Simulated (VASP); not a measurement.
## A VASP study of ZnS (Wurtzite-6H) (AM05): structure first, properties next

What structure does ZnS (Wurtzite-6H) take at this level, and what are its properties? The steps: full relaxation (AM05), second relaxation, single point with fields (AM05), bands along the symmetry lines (AM05), total and projected DOS (AM05), volume scan with AM05, fit for AM05, independent-particle dielectric function (AM05) and self-consistent run (AM05), changed input. The start is a cell from a database of measured crystal structures.

Calculated with VASP 6.6.1; AM05; plane waves and PAW (Zn, S).

The database entry behind the starting cell has ideal inner coordinates that were not refined, so it need not match the best structure at ambient conditions.

## (1) The starting structure

Before any relaxation, the start is as follows. It takes space group P6_3mc (No. 186, hexagonal). The conventional cell has a = 3.812 Å, b = 3.812 Å, c = 18.690 Å, α = 90.00°, β = 90.00°, γ = 120.00°. Nearest to Zn lie 4 S at 2.33 to 2.34 Å. S has 4 Zn at 2.33 to 2.34 Å nearest. Nearest to S lie 4 Zn at 2.33 to 2.34 Å. S has 4 Zn at 2.33 to 2.34 Å nearest. Farther neighbours and most contacts between anions are not listed.

## (2) Full relaxation (AM05)

The start need not lie at this functional's minimum. ISIF = 3 frees volume, shape and positions, and EDIFFG sets the threshold on forces and stress at which the search stops. AM05 is built from the electron gas and the surface model, and does well on lattice constants.

INCAR reads:

```
SYSTEM = ZnS
PREC = Accurate
ENCUT = 400
EDIFF = 1E-06
NELM = 100
ISMEAR = 0
SIGMA = 0.05
LREAL = .FALSE.
ALGO = Normal
GGA = AM
NBANDS = 66
LORBIT = 11
LWAVE = .FALSE.
LCHARG = .FALSE.
KPAR = 4
NCORE = 2
IBRION = 2
NSW = 60
ISIF = 3
EDIFFG = -0.01
```

POSCAR reads:

```
ZnS
1.0
    3.8120000000      0.0000000000      0.0000000000
   -1.9060000000      3.3012888392      0.0000000000
    0.0000000000      0.0000000000     18.6899900000
Zn S
6 6
Direct
    0.0000000000      0.0000000000      0.0000000000
    0.0000000000      0.0000000000      0.5000000000
    0.3333333333      0.6666666667      0.1666700000
    0.6666666667      0.3333333333      0.6666700000
    0.6666666667      0.3333333333      0.3333300000
    0.3333333333      0.6666666667      0.8333300000
    0.0000000000      0.0000000000      0.1250000000
    0.0000000000      0.0000000000      0.6250000000
    0.3333333333      0.6666666667      0.2916700000
    0.6666666667      0.3333333333      0.7916700000
    0.6666666667      0.3333333333      0.4583300000
    0.3333333333      0.6666666667      0.9583300000
```

KPOINTS reads:

```
Automatic mesh
0
Gamma
6 6 1
0 0 0
```

Potentials, in the order of the species: Zn and S (PBE family, release 64).

On the command line:

```bash
> mpirun -np 8 vasp_std
```

Output:

```text
[banner, memory and clock lines left out]
running    8 mpi-ranks, on    1 nodes
 distrk:  each k-point on    2 cores,    4 groups
 distr:  one band on    2 cores,    1 groups

 POSCAR found type information on POSCAR ZnS
 POSCAR found :  2 types and      12 ions
|                                                                             |
|               ----> ADVICE to this user running VASP <----                  |
|                                                                             |
|     You enforced a specific xc type in the INCAR file but a different       |
|     [... a line on the potential file left out ...]
|     I HOPE YOU KNOW WHAT YOU ARE DOING!                                     |
|                                                                             |

 LDA part: xc-table for (Slater+PW92), standard interpolation
 POSCAR, INCAR and KPOINTS ok, starting setup
 FFT: planning ... GRIDC
 FFT: planning ... GRID_SOFT
 FFT: planning ... GRID
 WAVECAR not read
 entering main loop
       N       E                     dE             d eps       ncg     rms          rms(c)
DAV:   1     0.865834789996E+03    0.86583E+03   -0.42028E+04   924   0.166E+03
DAV:   2     0.870340498496E+02   -0.77880E+03   -0.74820E+03   924   0.415E+02
DAV:   3    -0.378358668834E+02   -0.12487E+03   -0.12227E+03  1026   0.155E+02
DAV:   4    -0.450390250134E+02   -0.72032E+01   -0.71636E+01  1070   0.382E+01
DAV:   5    -0.451916752549E+02   -0.15265E+00   -0.15246E+00  1096   0.556E+00    0.169E+01
DAV:   6    -0.427336743338E+02    0.24580E+01   -0.55282E+00  1318   0.445E+01    0.128E+01
DAV:   7    -0.429610110903E+02   -0.22734E+00   -0.77547E+00  1056   0.906E+00    0.426E+00
DAV:   8    -0.428181936555E+02    0.14282E+00   -0.47942E-01  1182   0.519E+00    0.149E+00
DAV:   9    -0.428020214432E+02    0.16172E-01   -0.19255E-01  1216   0.304E+00    0.428E-01
DAV:  10    -0.428019567061E+02    0.64737E-04   -0.85855E-03  1112   0.116E+00    0.327E-01
DAV:  11    -0.428024275305E+02   -0.47082E-03   -0.18894E-03  1256   0.404E-01    0.199E-01
DAV:  12    -0.428030172438E+02   -0.58971E-03   -0.10465E-03   964   0.314E-01    0.111E-01
DAV:  13    -0.428029810677E+02    0.36176E-04   -0.18921E-04  1192   0.155E-01    0.249E-02
DAV:  14    -0.428030046264E+02   -0.23559E-04   -0.96922E-05   990   0.749E-02    0.125E-02
DAV:  15    -0.428030070049E+02   -0.23785E-05   -0.18435E-05  1088   0.414E-02    0.955E-03
DAV:  16    -0.428030072127E+02   -0.20780E-06   -0.32828E-06   846   0.127E-02
   1 F= -.42803007E+02 E0= -.42803007E+02  d E =-.428030E+02
 curvature:   0.00 expect dE= 0.000E+00 dE for cont linesearch  0.000E+00
 trial: gam= 0.00000 g(F)=  0.142E-03 g(S)=  0.227E-01 ort = 0.000E+00 (trialstep = 0.100E+01)
 search vector abs. value=  0.228E-01
 bond charge predicted
       N       E                     dE             d eps       ncg     rms          rms(c)
DAV:   1    -0.431252864277E+02   -0.32228E+00   -0.44055E+00  1136   0.227E+01    0.419E+00
DAV:   2    -0.428514921723E+02    0.27379E+00   -0.11377E+00  1068   0.169E+01    0.159E+00
DAV:   3    -0.428218886695E+02    0.29604E-01   -0.49175E-02  1000   0.102E+00    0.780E-01
DAV:   4    -0.428133345085E+02    0.85542E-02   -0.63406E-03  1148   0.373E-01    0.448E-01
DAV:   5    -0.428115839241E+02    0.17506E-02   -0.93680E-04  1356   0.427E-01    0.803E-02
DAV:   6    -0.428115747642E+02    0.91599E-05   -0.10723E-03  1004   0.212E-01    0.349E-02
DAV:   7    -0.428115619589E+02    0.12805E-04   -0.10785E-04  1044   0.612E-02    0.289E-02
DAV:   8    -0.428115614026E+02    0.55637E-06   -0.93304E-06  1064   0.563E-02
   2 F= -.42811561E+02 E0= -.42811561E+02  d E =-.855419E-02
[...]
3 F= -.42812295E+02 E0= -.42812295E+02  d E =-.928825E-02
[...]
4 F= -.42812288E+02 E0= -.42812288E+02  d E =-.928073E-02
[...]
5 F= -.42812332E+02 E0= -.42812332E+02  d E =-.439610E-04
 trial-energy change:   -0.000044  1 .order   -0.000044   -0.000054   -0.000034
 step:   2.5602(harm=  2.5602)  dis= 0.00153  next Energy=   -42.812360 (dE=-0.720E-04)
 bond charge predicted
       N       E                     dE             d eps       ncg     rms          rms(c)
DAV:   1    -0.428123236037E+02    0.89644E-05   -0.12406E-02   936   0.429E-01    0.462E-02
DAV:   2    -0.428123619778E+02   -0.38374E-04   -0.45437E-04  1064   0.964E-02    0.203E-02
DAV:   3    -0.428123598606E+02    0.21172E-05   -0.95920E-06  1052   0.210E-02    0.160E-02
DAV:   4    -0.428123584514E+02    0.14092E-05   -0.40506E-06   922   0.226E-02    0.585E-03
DAV:   5    -0.428123585269E+02   -0.75497E-07   -0.20393E-06   618   0.176E-02
   6 F= -.42812359E+02 E0= -.42812359E+02  d E =-.705825E-04
 curvature:  -1.22 expect dE=-0.415E-04 dE for cont linesearch -0.132E-07
 trial: gam= 0.16298 g(F)=  0.130E-04 g(S)=  0.212E-04 ort =-0.762E-06 (trialstep = 0.127E+01)
 search vector abs. value=  0.353E-04
 reached required accuracy - stopping structural energy minimisation
```

Elapsed: 67 s, on 8 MPI ranks of Intel Xeon Platinum 8259CL at 2.50GHz (Skylake/Cascade Lake), shared host; peak memory 1.9 GiB; 8.7 min of CPU time.

The logs omit lines about the potential files and the build; timing stands in the text.

Parts of OUTCAR (step 2):

```text
ion  position               nearest neighbor table
   1  0.000  0.000  0.000-  12 2.33  12 2.33  12 2.33   7 2.34
   2  0.000  0.000  0.500-  11 2.33  11 2.33  11 2.33   8 2.34
   3  0.333  0.667  0.167-   7 2.33   7 2.33   7 2.33   9 2.34
   4  0.667  0.333  0.667-   8 2.33   8 2.33   8 2.33  10 2.34
   5  0.667  0.333  0.333-   9 2.33   9 2.33   9 2.33  11 2.34
   6  0.333  0.667  0.833-  10 2.33  10 2.33  10 2.33  12 2.34
   7  0.000  0.000  0.125-   3 2.33   3 2.33   3 2.33   1 2.34
   8  0.000  0.000  0.625-   4 2.33   4 2.33   4 2.33   2 2.34
   9  0.333  0.667  0.292-   5 2.33   5 2.33   5 2.33   3 2.34
  10  0.667  0.333  0.792-   6 2.33   6 2.33   6 2.33   4 2.34
  11  0.667  0.333  0.458-   2 2.33   2 2.33   2 2.33   5 2.34
  12  0.333  0.667  0.958-   1 2.33   1 2.33   1 2.33   6 2.34

  LATTYP: Found a hexagonal cell.
 ALAT       =     3.8120000000
 C/A-ratio  =     4.9029354669

 Subroutine GETGRP returns: Found 12 space group operations
 (whereof  6 operations were pure point group operations)

The static configuration has the point symmetry C_3v.
 The point group associated with its full space group is C_6v.

 Found      7 irreducible k-points:

   k-points           NKPTS =      7   k-points in BZ     NKDIM =      7   number of bands    NBANDS=     66

   dimension x,y,z NGX =    28 NGY =   28 NGZ =  126
   dimension x,y,z NGXF=    56 NGYF=   56 NGZF=  252

   ENCUT  =  400.0 eV  29.40 Ry    5.42 a.u.   6.22  6.22 30.48*2*pi/ulx,y,z

   NELECT =     108.0000    total number of electrons

 k-points in reciprocal lattice and weights: Automatic mesh
   0.00000000  0.00000000  0.00000000       0.028
   0.16666667  0.00000000  0.00000000       0.167
   0.33333333  0.00000000  0.00000000       0.167
   0.50000000  0.00000000  0.00000000       0.083
   0.16666667  0.16666667  0.00000000       0.167
   0.33333333  0.16666667  0.00000000       0.333
   0.33333333  0.33333333  0.00000000       0.056

 average (electrostatic) potential at core
       1 -35.7520       2 -35.7520       3 -35.7402       4 -35.7402       5 -35.7500
       6 -35.7500       7 -88.4027       8 -88.4027       9 -88.4152      10 -88.4152
      11 -88.4206      12 -88.4206

 E-fermi :   2.5252

 k-point     1 :       0.0000    0.0000    0.0000
  band No.  band energies     occupation
    ...
     50       2.0084      2.00000
     51       2.0084      2.00000
     52       2.2343      2.00000
     53       2.2595      2.00000
     54       2.2595      2.00000
     55       4.4650      0.00000
     56       5.4685      0.00000
     57       5.5384      0.00000
     58       5.5857      0.00000
     59       5.6624      0.00000
    ...

 k-point     2 :       0.1667    0.0000    0.0000
  band No.  band energies     occupation
    ...
     50       1.3833      2.00000
     51       1.7182      2.00000
     52       1.7234      2.00000
     53       1.9973      2.00000
     54       2.0297      2.00000
     55       5.5750      0.00000
     56       6.2583      0.00000
     57       6.4302      0.00000
     58       6.4797      0.00000
     59       6.5330      0.00000
    ...

 k-point     3 :       0.3333    0.0000    0.0000
  band No.  band energies     occupation
    ...
     50       1.0145      2.00000
     51       1.1943      2.00000
     52       1.2001      2.00000
     53       1.4564      2.00000
     54       1.5722      2.00000
     55       5.7689      0.00000
     56       5.8856      0.00000
     57       6.3150      0.00000
     58       6.3570      0.00000
     59       6.4803      0.00000
    ...

  Total       -0.0493703     -0.0493703     -0.0196874      0.0000000      0.0000000      0.0000000
  in kB       -0.3405515     -0.3405515     -0.1358015      0.0000000      0.0000000      0.0000000
  external PRESSURE =      -0.2723015 kB  Pullay stress =       0.0000000 kB

  energy-cutoff  :      400.00
  volume of cell :      232.27
      direct lattice vectors                 reciprocal lattice vectors
     3.795990939  0.000000000  0.000000000     0.263435824  0.152094744 -0.000000000
    -1.897995469  3.287424585  0.000000000     0.000000000  0.304189488  0.000000000
     0.000000000  0.000000000 18.612849672     0.000000000  0.000000000  0.053726324

 POSITION                                       TOTAL-FORCE (eV/Angst)
 -----------------------------------------------------------------------------------
      0.00000      0.00000     18.61273         0.000000      0.000000      0.003504
      0.00000      0.00000      9.30630         0.000000     -0.000000      0.003504
     -0.00000      2.19162      3.10388        -0.000000      0.000000      0.003871
      1.89800      1.09581     12.41030         0.000000     -0.000000      0.003871
      1.89800      1.09581      6.20397        -0.000000      0.000000     -0.008710
     -0.00000      2.19162     15.51039         0.000000     -0.000000     -0.008710
      0.00000      0.00000      2.32901        -0.000000     -0.000000     -0.003871
      0.00000      0.00000     11.63543         0.000000      0.000000     -0.003871
     -0.00000      2.19162      5.42809         0.000000      0.000000      0.003766
      1.89800      1.09581     14.73452         0.000000      0.000000      0.003766
      1.89800      1.09581      8.52785         0.000000     -0.000000      0.001439
     -0.00000      2.19162     17.83427         0.000000      0.000000      0.001439
 -----------------------------------------------------------------------------------
    total drift:                               -0.000002     -0.000004      0.000210

  FREE ENERGIE OF THE ION-ELECTRON SYSTEM (eV)
  ---------------------------------------------------
  free  energy   TOTEN  =       -42.8123585269 eV

  energy  without entropy=      -42.8123585269  energy(sigma->0) =      -42.81235853

 reached required accuracy - stopping structural energy minimisation

 total charge
# of ion       s       p       d       tot
------------------------------------------
    1        0.529   0.497   9.802  10.828
    2        0.529   0.497   9.802  10.828
    3        0.529   0.499   9.803  10.831
    4        0.529   0.499   9.803  10.831
    5        0.530   0.499   9.802  10.832
    6        0.530   0.499   9.802  10.832
    7        1.306   2.428   0.000   3.733
    8        1.306   2.428   0.000   3.733
    9        1.306   2.427   0.000   3.733
   10        1.306   2.427   0.000   3.733
   11        1.305   2.427   0.000   3.733
   12        1.305   2.427   0.000   3.733
--------------------------------------------------
tot         11.010  17.554  58.814  87.378

[... 3 further parts left out ...]
```

CONTCAR:

```
ZnS
   1.00000000000000
     3.7959909386025261    0.0000000000000000    0.0000000000000000
    -1.8979954693012631    3.2874245853393740    0.0000000000000000
     0.0000000000000000    0.0000000000000000   18.6128496718134855
  Zn              S
     6     6
Direct
     0.0000000000000000    0.0000000000000000    0.9999934030037755
     0.0000000000000000    0.0000000000000000    0.4999934030037755
     0.3333333332999970    0.6666666667000030    0.1667599820768796
     0.6666666667000030    0.3333333332999970    0.6667599820768797
     0.6666666667000030    0.3333333332999970    0.3333164738044956
     0.3333333332999970    0.6666666667000030    0.8333164738044957
     0.0000000000000000    0.0000000000000000    0.1251289239992717
     0.0000000000000000    0.0000000000000000    0.6251289239992718
     0.3333333332999970    0.6666666667000030    0.2916313528430512
     0.6666666667000030    0.3333333332999970    0.7916313528430513
     0.6666666667000030    0.3333333332999970    0.4581698642725263
     0.3333333332999970    0.6666666667000030    0.9581698642725263
```

The gap is read on the k-mesh alone, so it is an upper bound where the band edges lie off the mesh. The PAW data sets were made with PBE, which is usual practice but a small mismatch for other functionals. The run keeps the 12 symmetry operations of its start, so it cannot find a distortion of lower symmetry.

Relaxation path:

```
step  energy less that of the first step (eV)  largest force (eV/Å)  pressure (GPa)  volume (Å³)
   1                                   0.0000                0.0267           -0.93       235.20
   2                                  -0.0086                0.0138            0.37       231.33
   3                                  -0.0093                0.0171            0.02       232.21
   4                                  -0.0093                0.0172           -0.03       232.27
   5                                  -0.0093                0.0102           -0.03       232.27
   6                                  -0.0094                0.0087           -0.03       232.27
```

```
conventional cell, symmetrised  before   after  change
                         a (Å)   3.812   3.796  -0.4 %
                         b (Å)   3.812   3.796  -0.4 %
                         c (Å)  18.690  18.613  -0.4 %
              volume (Å³/atom)   19.60   19.36  -1.2 %
```

The relaxed structure:

```
Zn S
1.0
     3.79599    0.00000    0.00000
    -1.89800    3.28742    0.00000
     0.00000    0.00000   18.61285
Zn S
6 6
Direct
  0.00000 0.00000 0.99999
  0.00000 0.00000 0.49999
  0.33333 0.66667 0.16676
  0.66667 0.33333 0.66676
  0.66667 0.33333 0.33332
  0.33333 0.66667 0.83332
  0.00000 0.00000 0.12513
  0.00000 0.00000 0.62513
  0.33333 0.66667 0.29163
  0.66667 0.33333 0.79163
  0.66667 0.33333 0.45817
  0.33333 0.66667 0.95817
```

A gap read on the k-mesh alone can miss the band edges.

This step gave:

- electrons: 108
- bands: 66
- irreducible k-points: 7
- symmetry operations: 12
- free energy (TOTEN): -42.81 eV
- Fermi energy: 2.525 eV
- pressure: -0.02723 GPa
- metallic: no
- valence top at k: 0, 0, 0
- conduction bottom at k: 0, 0, 0
- least direct gap at k: 0, 0, 0
- SCF cycles over all ionic steps: 44
- gap on the k-mesh: 2.205 eV
- least direct gap on the k-mesh: 2.205 eV

It ends with a largest force of 0.009 eV/Å and a pressure of -0.03 GPa. The volume lies -1.2 % from that of the database's start, which holds the thermal and zero-point expansion of its experiment.

(Continued in part 2 of 6.)

[Lines on the potential files, build, host, timing and source positions are cut from VASP's logs without a mark.]

[Logs are printed without paths, hosts, clocks, repeated set-up lines and the standing remarks that a program may print on its own settings, such as how far it seeks lower states.]

[Hosts, paths, dates, database ids (printed as entryN), source tags and the programs' standing remarks are cut or masked in the printed files.]

[A measured line is paired with the nearest computed mode of its activity, which favours agreement.]

[In band tables of VASP the shares of atoms and orbitals are scaled to a sum of 1 inside the atoms' spheres.]
